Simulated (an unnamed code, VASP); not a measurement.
# NaCl in two plane-wave programs, part 2 of 2

Aim: how closely do two programs agree when they are given the same cell, functional and k mesh? The cell is taken from a series of runs on this material, whose earlier steps may have relaxed, scaled, displaced or heated it; both programs get it as it stands.

VASP 6.6.1 and the unnamed code.

So far: The structure; VASP: zone-centre phonons, LDA.

## (3) the unnamed code: zone-centre phonons, LDA

Level of this step: the unnamed code beside VASP: Kohn-Sham DFT, plane waves, LDA (unnamed code).

Unnamed-code runs on norm-conserving files, of PseudoDojo where its log says so.

The same cell, functional (in two slightly different forms) and mesh now go to the unnamed code.

Input file input.yaml:

```yaml
crystal:
  lattice:
    - [-2.7330675277, 0.0, 2.7330675277]
    - [0.0, 2.7330675277, 2.7330675277]
    - [-2.7330675277, 2.7330675277, 0.0]
  atoms:
    - { symbol: Na, position: [0.0, 0.0, 0.0] }
    - { symbol: Cl, position: [0.5, 0.5, 0.5] }
kpoints:
  mp_grid: { grid: [8, 8, 8] }
hamiltonian:
  xc: lda
  pseudopotentials: { kind: nc, accuracy: standard }
scf:
  occupations: { method: fixed }
output:
  eigenvalues: true
basis:
  ecutwfc: 1197.301
phonons:
  method: dfpt
  dielectric: true
  rigid_motions: translations
  raman: true
```

The run is started by

```console
$ dft run input.yaml --threads 2 --pin off --max-ram 4096MiB --backend cpu --events-out ev --progress --plain --runs-dir out
```

Log:

```text
Engine: dft, x86_64-unknown-linux-gnu
Pseudopotentials: kind: nc
Pseudopotential: Na, nc, valence charge 9, recommended cutoff 1197.300995 eV (normal), Na.nc.paw (PseudoDojo's, or run here from an input of PseudoDojo's; its table is named by hamiltonian.pseudopotentials.accuracy)
Pseudopotential: Cl, nc, valence charge 7, recommended cutoff 761.918815 eV (normal), Cl.nc.paw (PseudoDojo's, or run here from an input of PseudoDojo's; its table is named by hamiltonian.pseudopotentials.accuracy)
Functional definition: SPW92
  exchange = slater_x
  correlation = pw_c
Crystal: 2 atoms, lattice volume = 40.830 Å³
Basis set: ecut = 1197.301 eV, 3839 PW (Γ), exchange–correlation on 90×90×90 points (8 copies of the dense FFT grid, shifted against one another)
Bands: 12, of which v1, the nominal top of the filled ones, is band 8 counted from 1 (7 counted from 0)
Symmetry: 48 space group operations
k-points: 59 of 512 (irreducible under 8 space group operations, time reversal used)
Non-local potential: Na, projectors of the file, l = 0: 2, l = 1: 2
Non-local potential: Cl, projectors of the file, l = 0: 2, l = 1: 2, l = 2: 2
Initial density: superposition of atomic densities (chi_scale 0.1, normalization cell, long waves kept (reshape's long-wave potential 0.00 eV rms))
Initial wavefunctions: pseudopotential atomic-orbital guess
Functional: x = slater, c = lda
SCF iter   1: F=—  HF=-1692.326977 eV  |F-HF|=—  |Δ(HF+E_count)|=         —  Δρ=9.00e-2  dr2=2.27e0  ethr=3.10e-3  ⟨swp⟩=5.0  Hψ=3877  notcnv=0  defer=63
preconditioner: auto → none  [insulator: Δε(μ)=4.099 eV  Ē_g=12.945 eV  n_scr=14 (ndim 8)  ℏωp=16.4 eV  f_vac=0.000  ε∞_Penn≈2.6]
SCF iter   2: F=—  HF=-1691.205181 eV  |F-HF|=—  |Δ(HF+E_count)|=    1.12e0  Δρ=1.75e-2  dr2=1.10e-1  ethr=3.10e-3  ⟨swp⟩=3.0  Hψ=2047  notcnv=0  defer=59
SCF iter   3: F=—  HF=-1691.158362 eV  |F-HF|=—  |Δ(HF+E_count)|=   4.68e-2  Δρ=8.29e-3  dr2=1.18e-2  ethr=6.89e-4  ⟨swp⟩=3.0  Hψ=1253  notcnv=0  defer=113
SCF iter   4: F=—  HF=-1691.153646 eV  |F-HF|=—  |Δ(HF+E_count)|=   4.72e-3  Δρ=2.03e-3  dr2=7.97e-4  ethr=7.36e-5  ⟨swp⟩=2.4  Hψ=858  notcnv=0  defer=113
SCF iter   5: F=—  HF=-1691.153507 eV  |F-HF|=—  |Δ(HF+E_count)|=   1.38e-4  Δρ=1.88e-4  dr2=8.42e-6  ethr=4.98e-6  ⟨swp⟩=2.8  Hψ=1248  notcnv=0  defer=113
SCF iter   6: F=—  HF=-1691.153502 eV  |F-HF|=—  |Δ(HF+E_count)|=   5.14e-6  Δρ=5.54e-5  dr2=1.20e-6  ethr=5.26e-8  ⟨swp⟩=2.1  Hψ=1109  notcnv=0  defer=64
SCF iter   7: F=—  HF=-1691.153546 eV  |F-HF|=—  |Δ(HF+E_count)|=   4.41e-5  Δρ=1.41e-5  dr2=6.99e-8  ethr=7.49e-9  ⟨swp⟩=2.4  Hψ=1123  notcnv=0  defer=22
SCF iter   8: F=—  HF=-1691.153546 eV  |F-HF|=—  |Δ(HF+E_count)|=   2.85e-8  Δρ=9.00e-7  dr2=5.12e-10  ethr=4.37e-10  ⟨swp⟩=2.2  Hψ=1117  notcnv=0  defer=22
SCF iter   9: F=-1691.153546 eV  HF=-1691.153546 eV  |F-HF|=2.27e-13  |Δ(HF+E_count)|=  6.30e-11  Δρ=1.63e-7  dr2=2.89e-12  ethr=1.00e-12  ⟨swp⟩=10.1  Hψ=5219  notcnv=0
SCF 1 converged in 9 iterations: F = -1691.153546 eV  dr2 = 2.89e-12
DFPT response loops at Γ: preconditioner auto → none (the input reference at scf.mixing.eps_inf says where Resta's filter doesn't serve); β = 0.50; Broyden in place of MSR1
── the response to a field inside a basis, on 8×8×8 k-points: an SCF that follows is theirs, and a resumed run solves both again ──
Bands: 9, of which v1, the nominal top of the filled ones, is band 8 counted from 1 (7 counted from 0)
k-points: 60 of 512 (irreducible under 12 space group operations)
Initial density: handed on by an earlier stage of this run
Initial wavefunctions: pseudopotential atomic-orbital guess (no wavefunctions were taken with the density)
Eigensolver: Dense (60 Hₖ)
SCF iter   1: F=—  HF=-1691.152173 eV  |F-HF|=—  |Δ(HF+E_count)|=         —  Δρ=7.96e-5  dr2=1.84e-7  ethr=1.00e-1
preconditioner: auto → none  [insulator: Δε(μ)=5.238 eV  Ē_g=18.817 eV  n_scr=14 (ndim 8)  ℏωp=21.7 eV  f_vac=0.006  ε∞_Penn≈2.3]
SCF iter   2: F=—  HF=-1691.152173 eV  |F-HF|=—  |Δ(HF+E_count)|=   3.32e-7  Δρ=3.97e-5  dr2=4.51e-8  ethr=1.15e-9
SCF iter   3: F=—  HF=-1691.152173 eV  |F-HF|=—  |Δ(HF+E_count)|=   1.13e-7  Δρ=1.67e-6  dr2=1.12e-9  ethr=2.82e-10
SCF iter   4: F=-1691.152173 eV  HF=-1691.152173 eV  |F-HF|=2.73e-12  |Δ(HF+E_count)|=  3.90e-10  Δρ=2.36e-7  dr2=3.73e-12  ethr=7.00e-12
SCF 1 converged in 4 iterations: F = -1691.152173 eV  dr2 = 3.73e-12
DFPT response loops at Γ: mixed as the last ones told, above
DFPT response loops at Γ: mixed as the last ones told, above
DFPT response loops at Γ: mixed as the last ones told, above
SCF converged after 9 iterations
Free energy (F): -1691.153546 eV
Harris-Foulkes:  -1691.153546 eV  (|F-HF|=2.27e-13)
Internal energy: -1691.153546 eV  (E = F + TS)
E sigma→0 (E₀):  -1691.153546 eV
Fermi energy:    1.577005 eV
--- Per-component energies (eV) ---
  E_band       = -225.930214
  E_kinetic    = 908.359473
  E_local      = -1528.900898  (includes V_loc(G=0)·N_el)
  E_nonlocal   = -342.967558
  E_hartree    = 542.651015
  E_xc         = -304.365076
  E_vxc        = -347.723292  (∫ρ·V_xc dr)
  E_ewald      = -965.930503
  E_smearing   = -0.000000  (= −TS)
  E_closure    = 0.000000  (closes the sum)
  Σ components = -1691.153546   (vs F -1691.153546, Δ=0.00e0)
--- Band table (eV; the first three rows and the last of 59) ---
  k-point 0: bands = [... 4 lower, -11.2602, 1.5770, 1.5770, 1.5770, 6.6482, 12.4240, 12.4240, 12.4240]
  k-point 1: bands = [... 4 lower, -11.1967, 1.1229, 1.5254, 1.5254, 7.2012, 11.8906, 12.6382, 12.6382]
  k-point 2: bands = [... 4 lower, -11.0380, 0.2448, 1.4056, 1.4056, 8.1805, 11.4632, 12.7766, 12.7766]
  k-point 58: bands = [... 4 lower, -10.7443, -0.4296, 0.8560, 0.8560, 8.9844, 9.1953, 13.1954, 16.7210]
--- Phonons (Γ-DFPT): 2 representative perturbations + reference, on 59 of 512 k-points (Σ response iterations 6) ---
  k mesh reduced under 8 symmetry operations, with k and −k counted as one. Each operation leaves every solved perturbation unchanged. A smaller set is not considered because the run solves the response to a homogeneous field
  ASR residual: 2.952e-4 → 0.000e0 eV/Å²; symmetrization residual: 9.036e-6 eV/Å²
  ASR residual per site (eV/Å²): 2.95e-4 4.32e-5
  Γ frequencies (cm⁻¹): 0.00 0.00 0.00 188.47 188.47 188.47
  ε∞ (high-frequency dielectric tensor):
        2.675822     0.000000     0.000000
        0.000000     2.675822     0.000000
        0.000000    -0.000000     2.675822
  ε⁰ (static dielectric tensor: ions relaxed, cell fixed):
        5.478937     0.000000     0.000000
        0.000000     5.478937     0.000000
        0.000000    -0.000000     5.478937
  ε⁰ − ε∞ (ionic part):
        2.803115     0.000000     0.000000
        0.000000     2.803115     0.000000
        0.000000     0.000000     2.803115
  softest optical mode at Γ: 188.47 cm⁻¹; the repairs (sum rule, projections) moved no ω² at Γ by more than (2.03 cm⁻¹)²
  Born effective charges Z* (e; rows j = field, columns β = displacement):
    site 0:
         1.07338    0.00000   -0.00000
         0.00000    1.07338   -0.00000
         0.00000    0.00000    1.07338
    site 1:
        -1.07338    0.00000    0.00000
        -0.00000   -1.07338    0.00000
        -0.00000    0.00000   -1.07338
  Z* charge neutrality: 2.008e-6 e pre-enforcement
  k-mesh period / interband length: 30.9 Å / 1.34 Å = 23.05 at k = (0.0000, 0.0000, 0.0000), direct gap 5.071 eV — 14 or more, which is no proof of convergence
  Raman tensors (in the event stream and the table raman_tensors.tsv): an entry may err by 3.3e-4 Å², one of the second-order susceptibility by 2.4e-20 pm/V (basis, points and sum rule); their sum over the sites missed zero by 1.835e-21 Å² ahead of its enforcement
  optical modes at Γ without the LO–TO term, one row a degenerate level:
      ω (cm⁻¹)  modes    IR ((D/Å)²/amu)  static Raman (Å⁴/amu)  depolarisation
        188.47      3             5.7180                 0.0000               —
  optical modes at Γ + LO–TO along q̂ = [1.0000, 0.0000, 0.0000]:
      ω (cm⁻¹)  modes    IR ((D/Å)²/amu)  static Raman (Å⁴/amu)  depolarisation
        188.47      2             3.8120                 0.0000               —
        269.68      1             1.9060                 0.0000               —
  optical modes at Γ + LO–TO along q̂ = [0.0000, 1.0000, 0.0000]:
      ω (cm⁻¹)  modes    IR ((D/Å)²/amu)  static Raman (Å⁴/amu)  depolarisation
        188.47      2             3.8120                 0.0000               —
        269.68      1             1.9060                 0.0000               —
  optical modes at Γ + LO–TO along q̂ = [0.0000, 0.0000, 1.0000]:
      ω (cm⁻¹)  modes    IR ((D/Å)²/amu)  static Raman (Å⁴/amu)  depolarisation
        188.47      2             3.8120                 0.0000               —
        269.68      1             1.9060                 0.0000               —
```

Wall time 99 s (2 threads of Intel Xeon Platinum 8488C (Sapphire Rapids), shared host); peak memory 0.83 GiB.

## (4) Differences

Known differences besides the potentials themselves: the two LDA forms differ slightly; fixed occupations in the unnamed code, narrow Gaussian smearing in VASP; VASP's response is taken on the typed mesh, the unnamed code refines its own for the field response alone; the data sets hold 16 valence electrons in the unnamed code (on norm-conserving files, of PseudoDojo where its log says so) and 14 in VASP; the cutoff is 1197.3 eV in the unnamed code and 500 eV in VASP; VASP's log shows a relativistic correction to its local exchange, the unnamed code's none. Total energies have different zeros and are not compared.

Compared:

```csv
quantity,unnamed code,VASP,difference
ε∞ xx,2.68,2.67,+0.37 %
ε∞ yy,2.68,2.67,+0.37 %
ε∞ zz,2.68,2.67,+0.37 %
Born charge of Na1 (mean of the diagonal) (e),1.07,1.07,0.00
Born charge of Cl2 (mean of the diagonal) (e),-1.07,-1.07,0.00
optical mode 1 to 3 (cm⁻¹),188.5,189.1,-0.33 %
```

Modes are paired by rising frequency, not by their patterns, so a pair may set unlike modes beside each other; they are those without the splitting of longitudinal modes.

## (5) Results

```
r.m.s. difference of the optical zone-centre modes, each program's sorted by frequency (zone-centre phonons, LDA) : 0.62 cm⁻¹
```

The r.m.s. difference of the optical zone-centre modes, each program's sorted by frequency is 0.62 cm⁻¹ (zone-centre phonons, LDA). The data sets hold unlike numbers of valence electrons (16 in the unnamed code and 14 in VASP), so part of the differences may come from the potentials. Such differences can come from data sets, numerical settings and the points named under the comparisons, not from the functional's error against experiment.

[Lines on the potential files, build, host, timing and source positions are cut from VASP's logs without a mark.]

[Logs are printed without paths, hosts, clocks, repeated set-up lines and the standing remarks that a program may print on its own settings, such as how far it seeks lower states.]

[Hosts, paths, dates, database ids (printed as entryN), source tags and the programs' standing remarks are cut or masked in the printed files.]

[VASP runs that did not converge can be left out without a line of their own.]
